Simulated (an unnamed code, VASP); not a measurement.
# Cross-check of CrAgSe2 between VASP and the unnamed code, part 2 of 3

One calculation is typed for both programs; each brings its own data sets and cutoff. How far apart do they land?

VASP 6.6.1 and the unnamed code.

So far: The starting structure; the unnamed code: relaxation of the atoms, LDA, DFT+U.

In doubt: warnings of the run leave room for a lower electronic state, so energies may not be the lowest and differences between runs may mislead.

### Step 3. VASP: relaxation of the atoms, LDA, DFT+U

Level of this step: LDA, DFT+U (Cr d 3.7 eV, Ag d 5 eV), spin-polarised from an antiferromagnetic start; plane waves and PAW (Ag, Se, Cr_pv) (VASP).

The same cell, functional (in two slightly different forms), mesh and smearing now go to VASP, with its own data sets and cutoff.

Lines of VASP's logs that name or quote its potential files are left out.

Contents of INCAR:

```
SYSTEM = CrAgSe2
PREC = Accurate
ENCUT = 350
EDIFF = 1E-06
NELM = 100
ISMEAR = 0
SIGMA = 0.03
LREAL = .FALSE.
ALGO = Normal
GGA = CA
NBANDS = 47
ISPIN = 2
MAGMOM = 0 0 0 0 0 0 3 -3
LDAU = .TRUE.
LDAUTYPE = 2
LDAUL = 2 -1 2
LDAUU = 5 0 3.7
LDAUJ = 0 0 0
LDAUPRINT = 1
LASPH = .TRUE.
LMAXMIX = 4
LORBIT = 11
LWAVE = .FALSE.
LCHARG = .FALSE.
KPAR = 8
IBRION = 2
NSW = 40
ISIF = 2
EDIFFG = -0.02
```

Contents of POSCAR:

```
CrAgSe2
1.0
    1.8410000000      1.0629018456      7.0766666667
   -1.8410000000      1.0629018456      7.0766666667
    0.0000000000     -4.2516073824     14.1533333334
Ag Se Cr
2 4 2
Direct
    0.8520000000      0.8520000000      0.4260000000
    0.8520000000      0.8520000000      0.9260000000
    0.2750000000      0.2750000000      0.1375000000
    0.2750000000      0.2750000000      0.6375000000
    0.7360000000      0.7360000000      0.3680000000
    0.7360000000      0.7360000000      0.8680000000
    0.0000000000      0.0000000000      0.0000000000
    0.0000000000      0.0000000000      0.5000000000
```

Contents of KPOINTS:

```
Automatic mesh
0
Gamma
8 8 4
0 0 0
```

PAW data sets: Ag, Se and Cr_pv (LDA family, release 64).

On the command line:

```
$ mpirun -np 8 vasp_std
```

Numbers of over 12 decimals in the logs are rounded to 6 here.

The program printed:

```text
[banner, memory and clock lines left out]
running    8 mpi-ranks, on    1 nodes
 distrk:  each k-point on    1 cores,    8 groups
 distr:  one band on    1 cores,    1 groups

 POSCAR found type information on POSCAR AgSeCr
 POSCAR found :  3 types and       8 ions
|                                                                             |
|           W    W    AA    RRRRR   N    N  II  N    N   GGGG   !!!           |
|           W    W   A  A   R    R  NN   N  II  NN   N  G    G  !!!           |
|           W    W  A    A  R    R  N N  N  II  N N  N  G       !!!           |
|           W WW W  AAAAAA  RRRRR   N  N N  II  N  N N  G  GGG   !            |
|           WW  WW  A    A  R   R   N   NN  II  N   NN  G    G                |
|           W    W  A    A  R    R  N    N  II  N    N   GGGG   !!!           |
|                                                                             |
|     For optimal performance we recommend to set                             |
|       NCORE = 2 up to number-of-cores-per-socket                            |
|     NCORE specifies how many cores store one orbital (NPAR=cpu/NCORE).      |
|     This setting can greatly improve the performance of VASP for DFT.       |
|     The default, NCORE=1 might be grossly inefficient on modern             |
|     multi-core architectures or massively parallel machines. Do your        |
|     Unfortunately you need to use the default for GW and RPA                |
|     calculations (for HF NCORE is supported but not extensively tested      |
|     yet).                                                                   |
|                                                                             |

 LDA part: xc-table for (Slater(with rela. corr.)+CA(PZ))
 , standard interpolation
|                                                                             |
|           W    W    AA    RRRRR   N    N  II  N    N   GGGG   !!!           |
|           W    W   A  A   R    R  NN   N  II  NN   N  G    G  !!!           |
|           W    W  A    A  R    R  N N  N  II  N N  N  G       !!!           |
|           W WW W  AAAAAA  RRRRR   N  N N  II  N  N N  G  GGG   !            |
|           WW  WW  A    A  R   R   N   NN  II  N   NN  G    G                |
|           W    W  A    A  R    R  N    N  II  N    N   GGGG   !!!           |
|                                                                             |
|     Your reciprocal lattice and k-lattice belong to different lattice       |
|     classes:                                                                |
|                                                                             |
|        The reciprocal lattice is base-centered monoclinic,                  |
|        whereas your k-lattice is rhombohedral (trigonal).                   |
|                                                                             |
|     Results are often still useful ...                                      |
|                                                                             |

 POSCAR, INCAR and KPOINTS ok, starting setup
 FFT: planning ... GRIDC
 FFT: planning ... GRID_SOFT
 FFT: planning ... GRID
 WAVECAR not read
 entering main loop
       N       E                     dE             d eps       ncg     rms          rms(c)
DAV:   1     0.487072505278E+03    0.48707E+03   -0.28367E+04 16448   0.105E+03
DAV:   2    -0.467719703149E+01   -0.49175E+03   -0.47059E+03 15743   0.306E+02
DAV:   3    -0.392077791881E+02   -0.34531E+02   -0.33869E+02 17607   0.834E+01
DAV:   4    -0.399968455246E+02   -0.78907E+00   -0.78778E+00 16871   0.127E+01
DAV:   5    -0.400265046139E+02   -0.29659E-01   -0.29655E-01 23138   0.221E+00    0.188E+01
DAV:   6    -0.419765639365E+02   -0.19501E+01   -0.53096E+01 17740   0.451E+01    0.215E+01
DAV:   7    -0.387438895151E+02    0.32327E+01   -0.17598E+01 17379   0.483E+01    0.743E+00
DAV:   8    -0.388982585995E+02   -0.15437E+00   -0.16223E+00 16874   0.604E+00    0.377E+00
DAV:   9    -0.388968256688E+02    0.14329E-02   -0.18507E-01 18699   0.293E+00    0.974E-01
DAV:  10    -0.389002682209E+02   -0.34426E-02   -0.47177E-02 16259   0.128E+00    0.337E-01
DAV:  11    -0.389006292379E+02   -0.36102E-03   -0.32880E-03 17188   0.244E-01    0.177E-01
DAV:  12    -0.389007620317E+02   -0.13279E-03   -0.46807E-04 18148   0.142E-01    0.877E-02
DAV:  13    -0.389007944224E+02   -0.32391E-04   -0.15240E-04 18117   0.666E-02    0.457E-02
DAV:  14    -0.389008013109E+02   -0.68885E-05   -0.19662E-05 17406   0.264E-02    0.197E-02
DAV:  15    -0.389008043458E+02   -0.30348E-05   -0.54505E-06 16038   0.186E-02    0.616E-03
DAV:  16    -0.389008044567E+02   -0.11097E-06   -0.77306E-07  9516   0.462E-03
   1 F= -.38900804E+02 E0= -.38900804E+02  d E =-.389008E+02  mag=     0.0000
[... from here on, the cycles between the ionic steps are left out ...]
   2 F= -.39255436E+02 E0= -.39255436E+02  d E =-.354632E+00  mag=     0.0000
   3 F= -.39265118E+02 E0= -.39265118E+02  d E =-.364314E+00  mag=     0.0000
   4 F= -.39287747E+02 E0= -.39287747E+02  d E =-.226283E-01  mag=     0.0000
   5 F= -.39295078E+02 E0= -.39295078E+02  d E =-.299599E-01  mag=     0.0000
   6 F= -.39296435E+02 E0= -.39296435E+02  d E =-.135720E-02  mag=     0.0000
   7 F= -.39296755E+02 E0= -.39296755E+02  d E =-.167675E-02  mag=     0.0000
   8 F= -.39296756E+02 E0= -.39296756E+02  d E =-.167749E-02  mag=     0.0000
 curvature:  -1.20 expect dE=-0.113E-03 dE for cont linesearch -0.374E-07
 trial: gam= 0.05871 g(F)=  0.943E-04 g(S)=  0.000E+00 ort = 0.716E-05 (trialstep = 0.143E+01)
 search vector abs. value=  0.101E-03
 bond charge predicted
       N       E                     dE             d eps       ncg     rms          rms(c)
DAV:   1    -0.392961962695E+02    0.55942E-03   -0.46788E-02 19392   0.299E+00    0.109E-01
DAV:   2    -0.392967970636E+02   -0.60079E-03   -0.54992E-03 14664   0.392E-01    0.637E-02
DAV:   3    -0.392968162604E+02   -0.19197E-04   -0.10982E-04 17912   0.561E-02    0.177E-02
DAV:   4    -0.392968153762E+02    0.88427E-06   -0.47339E-06 15772   0.135E-02
   9 F= -.39296815E+02 E0= -.39296815E+02  d E =-.596842E-04  mag=     0.0000
 trial-energy change:   -0.000060  1 .order   -0.000061   -0.000136    0.000014
 step:   1.3007(harm=  1.3007)  dis= 0.00067  next Energy=   -39.296817 (dE=-0.616E-04)
 reached required accuracy - stopping structural energy minimisation
```

OUTCAR, selected parts (step 3):

```text
ion  position               nearest neighbor table
   1  0.852  0.852  0.426-   5 2.46   4 2.85   4 2.85   3 2.85   8 3.14
   2  0.852  0.852  0.926-   6 2.46   3 2.85   3 2.85   4 2.85   7 3.14
   3  0.275  0.275  0.138-   7 2.46   7 2.46   8 2.46   2 2.85   2 2.85   1 2.85
   4  0.275  0.275  0.638-   8 2.46   8 2.46   7 2.46   1 2.85   1 2.85   2 2.85
   5  0.736  0.736  0.368-   1 2.46   8 2.59   8 2.59   7 2.59
   6  0.736  0.736  0.868-   2 2.46   7 2.59   7 2.59   8 2.59
   7  0.000  0.000  0.000-   3 2.46   3 2.46   4 2.46   6 2.59   6 2.59   5 2.59   2 3.14
   8  0.000  0.000  0.500-   4 2.46   4 2.46   3 2.46   5 2.59   5 2.59   6 2.59   1 3.14

  LATTYP: Found a base centered monoclinic cell.
 ALAT       =    14.3120887986
 B/A-ratio  =     0.2572650332
 C/A-ratio  =     0.4455961085
 COS(beta)  =    -0.1485320362

 Subroutine GETGRP returns: Found  2 space group operations
 (whereof  2 operations were pure point group operations)

The static configuration has the point symmetry C_1h.

 Found     78 irreducible k-points:

   k-points           NKPTS =     78   k-points in BZ     NKDIM =     78   number of bands    NBANDS=     47

   dimension x,y,z NGX =    48 NGY =   48 NGZ =   90
   dimension x,y,z NGXF=    96 NGYF=   96 NGZF=  180

   ENCUT  =  350.0 eV  25.72 Ry    5.07 a.u.  11.27 11.27 22.54*2*pi/ulx,y,z

   NELECT =      70.0000    total number of electrons

 k-points in reciprocal lattice and weights: Automatic mesh
   0.00000000  0.00000000  0.00000000       0.004
   0.12500000  0.00000000  0.00000000       0.016
   0.25000000  0.00000000  0.00000000       0.016
   0.37500000 -0.00000000  0.00000000       0.016
   0.50000000  0.00000000  0.00000000       0.008
   0.12500000  0.12500000  0.00000000       0.008
   0.25000000  0.12500000  0.00000000       0.016
   0.37500000  0.12500000  0.00000000       0.016
   0.50000000  0.12500000  0.00000000       0.016
[...]
o =  0.9095  v =  0.0000  0.0000  0.0000  0.0000  0.0000 -0.8287  0.0000 -0.0000  0.5596  0.0000      0.0000  0.0000  0.0000  0.0000  0.0000  0.0000  0.0000  0.0000  0.0000  0.0000
  o =  0.9104  v =  0.0000  0.0000  0.0000  0.0000  0.0000  0.0000 -0.3276  0.8121  0.0000  0.4829      0.0000  0.0000  0.0000  0.0000  0.0000  0.0000  0.0000  0.0000  0.0000  0.0000

 average (electrostatic) potential at core
       1 -73.0572       2 -73.0572       3 -59.3330       4 -59.3330       5 -59.1127
       6 -59.1127       7 -72.0746       8 -72.0746

 E-fermi :   5.2695

 spin component 1
 k-point     1 :       0.0000    0.0000    0.0000
  band No.  band energies     occupation
    ...
     31       3.4037      1.00000
     32       3.4845      1.00000
     33       3.8866      1.00000
     34       5.0163      1.00000
     35       5.0197      1.00000
     36       6.1872      0.00000
     37       6.3483      0.00000
     38       6.4002      0.00000
     39       6.9878      0.00000
     40       7.8614      0.00000
    ...

 k-point     2 :       0.1250    0.0000    0.0000
  band No.  band energies     occupation
    ...
     31       3.0874      1.00000
     32       3.3616      1.00000
     33       3.9355      1.00000
     34       4.2897      1.00000
     35       4.7901      1.00000
     36       5.7988      0.00000
     37       6.2932      0.00000
     38       6.8299      0.00000
     39       7.4952      0.00000
     40       7.7273      0.00000
    ...

 k-point     3 :       0.2500    0.0000    0.0000
  band No.  band energies     occupation
    ...
     31       3.0531      1.00000
     32       3.0885      1.00000
     33       3.3579      1.00000
     34       4.1769      1.00000
     35       4.3357      1.00000
     36       5.4579      0.00000
     37       6.3901      0.00000
     38       7.1018      0.00000
     39       7.4548      0.00000
     40       7.7508      0.00000
    ...

 k-point     4 :       0.3750   -0.0000    0.0000
  band No.  band energies     occupation
    ...
     31       2.9218      1.00000
     32       2.9871      1.00000
     33       3.3338      1.00000
     34       3.5816      1.00000
     35       3.8262      1.00000
     36       5.8180      0.00000
     37       6.3644      0.00000
     38       7.1251      0.00000
     39       7.3919      0.00000
     40       7.8217      0.00000
    ...

 k-point     5 :       0.5000    0.0000    0.0000
  band No.  band energies     occupation
    ...
     31       2.9602      1.00000
     32       3.0465      1.00000
     33       3.2537      1.00000
     34       3.3925      1.00000
     35       3.4852      1.00000
     36       5.9545      0.00000
     37       6.3443      0.00000
     38       7.0449      0.00000
     39       7.4289      0.00000
     40       7.9165      0.00000
    ...

 k-point     6 :       0.1250    0.1250    0.0000
  band No.  band energies     occupation
    ...
     31       3.3882      1.00000
     32       3.6967      1.00000
     33       3.8108      1.00000
     34       4.3239      1.00000
     35       4.7708      1.00000
     36       5.7230      0.00000
     37       6.5493      0.00000
     38       6.8074      0.00000
     39       7.1166      0.00000
     40       7.7621      0.00000
    ...

  Total       -2.1659760     -2.8573091     -5.2717381      0.0000000     -0.0874302      0.0000000
  in kB      -20.8836925    -27.5493191    -50.8285207      0.0000000     -0.8429756      0.0000000
  external PRESSURE =     -33.0871775 kB  Pullay stress =       0.0000000 kB

  energy-cutoff  :      350.00
  volume of cell :      166.17
      direct lattice vectors                 reciprocal lattice vectors
     1.841000000  1.062901846  7.076666667     0.271591526  0.156803441  0.047103156
    -1.841000000  1.062901846  7.076666667    -0.271591526  0.156803441  0.047103156
     0.000000000 -4.251607382 14.153333333     0.000000000 -0.156803441  0.023551578

 POSITION                                       TOTAL-FORCE (eV/Angst)
 -----------------------------------------------------------------------------------
      0.00000     -0.00145     18.14178         0.000000     -0.001274     -0.000317
      0.00000     -2.12725     25.21845         0.000000     -0.001274     -0.000317
      0.00000      0.00418      5.70589         0.000000      0.000295      0.001011
      0.00000     -2.12162     12.78255         0.000000      0.000295      0.001011
      0.00000     -0.00426     15.61299         0.000000     -0.000074     -0.004161
      0.00000     -2.13007     22.68965         0.000000     -0.000074     -0.004161
      0.00000      0.00153      0.09084         0.000000      0.001054      0.003466
      0.00000     -2.12427      7.16750         0.000000      0.001054      0.003466
 -----------------------------------------------------------------------------------
    total drift:                               -0.000000     -0.000330     -0.002031

  FREE ENERGIE OF THE ION-ELECTRON SYSTEM (eV)
  ---------------------------------------------------
  free  energy   TOTEN  =       -39.2968153762 eV

  energy  without entropy=      -39.2968153762  energy(sigma->0) =      -39.29681538

 reached required accuracy - stopping structural energy minimisation

 total charge
# of ion       s       p       d       tot
------------------------------------------
    1        0.318   0.226   9.466  10.011
    2        0.318   0.226   9.466  10.011
    3        1.451   2.395   0.037   3.883
    4        1.451   2.395   0.037   3.883
    5        1.449   2.397   0.036   3.882
    6        1.449   2.397   0.036   3.882
    7        0.275   6.249   4.051  10.575
    8        0.275   6.249   4.051  10.575
--------------------------------------------------
tot          6.985  22.535  27.182  56.702

 magnetization (x)
# of ion       s       p       d       tot
------------------------------------------
    1       -0.000  -0.002  -0.001  -0.003
    2        0.000   0.002   0.001   0.003
    3       -0.002  -0.033   0.002  -0.033
    4        0.002   0.033  -0.002   0.033
    5        0.002   0.048  -0.003   0.048
    6       -0.002  -0.048   0.003  -0.048
    7        0.024   0.022   3.126   3.172
    8       -0.024  -0.022  -3.126  -3.172
--------------------------------------------------
tot          0.000   0.000   0.000   0.000

[... 1 further part left out ...]
```

CONTCAR:

```
CrAgSe2
   1.00000000000000
     1.8410000000000000    1.0629018455999999    7.0766666667000004
    -1.8410000000000000    1.0629018455999999    7.0766666667000004
     0.0000000000000000   -4.2516073823999996   14.1533333334000009
  Ag              Se              Cr
     2     4     2
Direct
     0.8543078305388663    0.8543078305388663    0.4274949362173794
     0.8543078305388663    0.8543078305388663    0.9274949362173794
     0.2694210238661620    0.2694210238661620    0.1337267625783530
     0.2694210238661620    0.2694210238661620    0.6337267625783531
     0.7347525318856571    0.7347525318856571    0.3683789612280259
     0.7347525318856571    0.7347525318856571    0.8683789612280260
     0.0045186137093071    0.0045186137093071    0.0018993399762485
     0.0045186137093071    0.0045186137093071    0.5018993399762486
```

The magnetic state follows from one typed start and may not be the lowest. The gap is read on the k-mesh alone, so it is an upper bound where the band edges lie off the mesh. The run keeps the 2 symmetry operations of its start, so it cannot find a distortion of lower symmetry.

### Step 4. Side by side

Known differences besides the PAW data sets themselves: U acts on the PAW sphere in VASP and on atomic orbitals in the unnamed code, so only states and trends compare; the two LDA forms differ slightly; the data sets hold 130 valence electrons in the unnamed code (default PAW (the set named soft_2) files) and 70 in VASP; the cutoff is 420 eV in the unnamed code and 350 eV in VASP; the unnamed code makes its cores anew for this functional, VASP keeps those of its LDA data sets; site moments are counted in spheres of each program's own size. Total energies have different zeros and are not compared.

Both answers:

```csv
quantity,unnamed code,VASP,difference
volume (Å³),166.17,166.17,+0.00 %
"edge a after relaxation, in the typed setting (Å)",7.389,7.389,+0.00 %
"edge c after relaxation, in the typed setting (Å)",14.778,14.778,+0.00 %
moment on Cr7 (μB),3.10,3.17,-0.08
moment on Cr8 (μB),-3.10,-3.17,+0.08
moment on Se5 (μB),0.06,0.05,+0.01
moment on Se6 (μB),-0.06,-0.05,-0.01
```

(Part 2 of 3 ends here.)

[Lines on the potential files, build, host, timing and source positions are cut from VASP's logs without a mark.]

[Logs are printed without paths, hosts, clocks, repeated set-up lines and the standing remarks that a program may print on its own settings, such as how far it seeks lower states.]

[Hosts, paths, dates, database ids (printed as entryN), source tags and the programs' standing remarks are cut or masked in the printed files.]
